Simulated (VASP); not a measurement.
## LiF (Griceite): gap on the k-mesh against volume scale, fitted and tested on a withheld row

System: LiF (Griceite), 1 Li and 1 F in the cell, space group Fm-3m. From the study “LiF (Griceite): structure and properties in VASP”.

Method: PBE with D3(BJ); plane waves and PAW (Li_sv, F) (VASP 6.6.1). Settings shared by all rows: PAW datasets (Li_sv, F), PAW release PBE 64, 10×10×10 k-mesh, ENCUT 650 eV, ISMEAR 0, SIGMA 0.05 eV. Semilocal functionals usually underestimate gaps. No search among competing phases was made, and a listed structure need not be the one stable at ambient conditions. All values are for a static lattice at zero temperature.

Results; the value marked ? is withheld:

| volume scale | gap on the k-mesh (eV) |
| --- | --- |
| 0.94 | 9.984 |
| 0.96 | 9.776 |
| 0.98 | 9.576 |
| 1 | ? |
| 1.02 | 9.204 |
| 1.04 | 9.031 |
| 1.06 | 8.865 |

**Question.** What gap on the k-mesh should the row at volume scale = 1 hold? Fit a suitable law to the other rows.

**Law.** While the same band edges bound the gap, it moves smoothly with the deformation; a parabola in u = ln(V/1) holds the slope and its change. In symbols, E_g = c0 + c1 u + c2 u², with gap on the k-mesh in eV.

**Fit.** Least squares on 6 rows gives c0 = 9.38595, c1 = -9.29391 and c2 = 6.06984.

| volume scale | u | computed | fit | computed − fit |
| --- | --- | --- | --- | --- |
| 0.94 | -0.061875 | 9.984 | 9.9843 | -0.0003 |
| 0.96 | -0.040822 | 9.776 | 9.7755 | 0.0005 |
| 0.98 | -0.020203 | 9.576 | 9.5762 | -0.0002 |
| 1.02 | 0.019803 | 9.204 | 9.2043 | -0.0003 |
| 1.04 | 0.039221 | 9.031 | 9.0308 | 0.0002 |
| 1.06 | 0.058269 | 8.865 | 8.8650 | 0.0000 |

The slope at u = 0 is -9.29 eV per unit of ln V, the volume deformation potential of the gap.

**Prediction.** At volume scale = 1, u = 0, so the law predicts 9.3859 eV. The computed value is 9.385 eV, 0.0009 below the prediction (under 0.1 % of it). The row lies between fitted rows, so this is an interpolation. The miss is 3.2 times the rms residual of the fit, 0.0003.

Measured cost of this study's runs, whether or not they are used above (VASP, SCF, PBE+D3(BJ), LiF, 2 atoms, k-mesh 10×10×10, cutoff 650 eV): 6 runs, 2.8 to 3.8 s each, on 2 MPI ranks of Intel Xeon 6975P-C (Granite Rapids), shared host.

[Hosts, paths, dates, database ids (printed as entryN), source tags and the programs' standing remarks are cut or masked in the printed files.]

[A measured line is paired with the nearest computed mode of its activity, which favours agreement.]

[In band tables of VASP the shares of atoms and orbitals are scaled to a sum of 1 inside the atoms' spheres.]
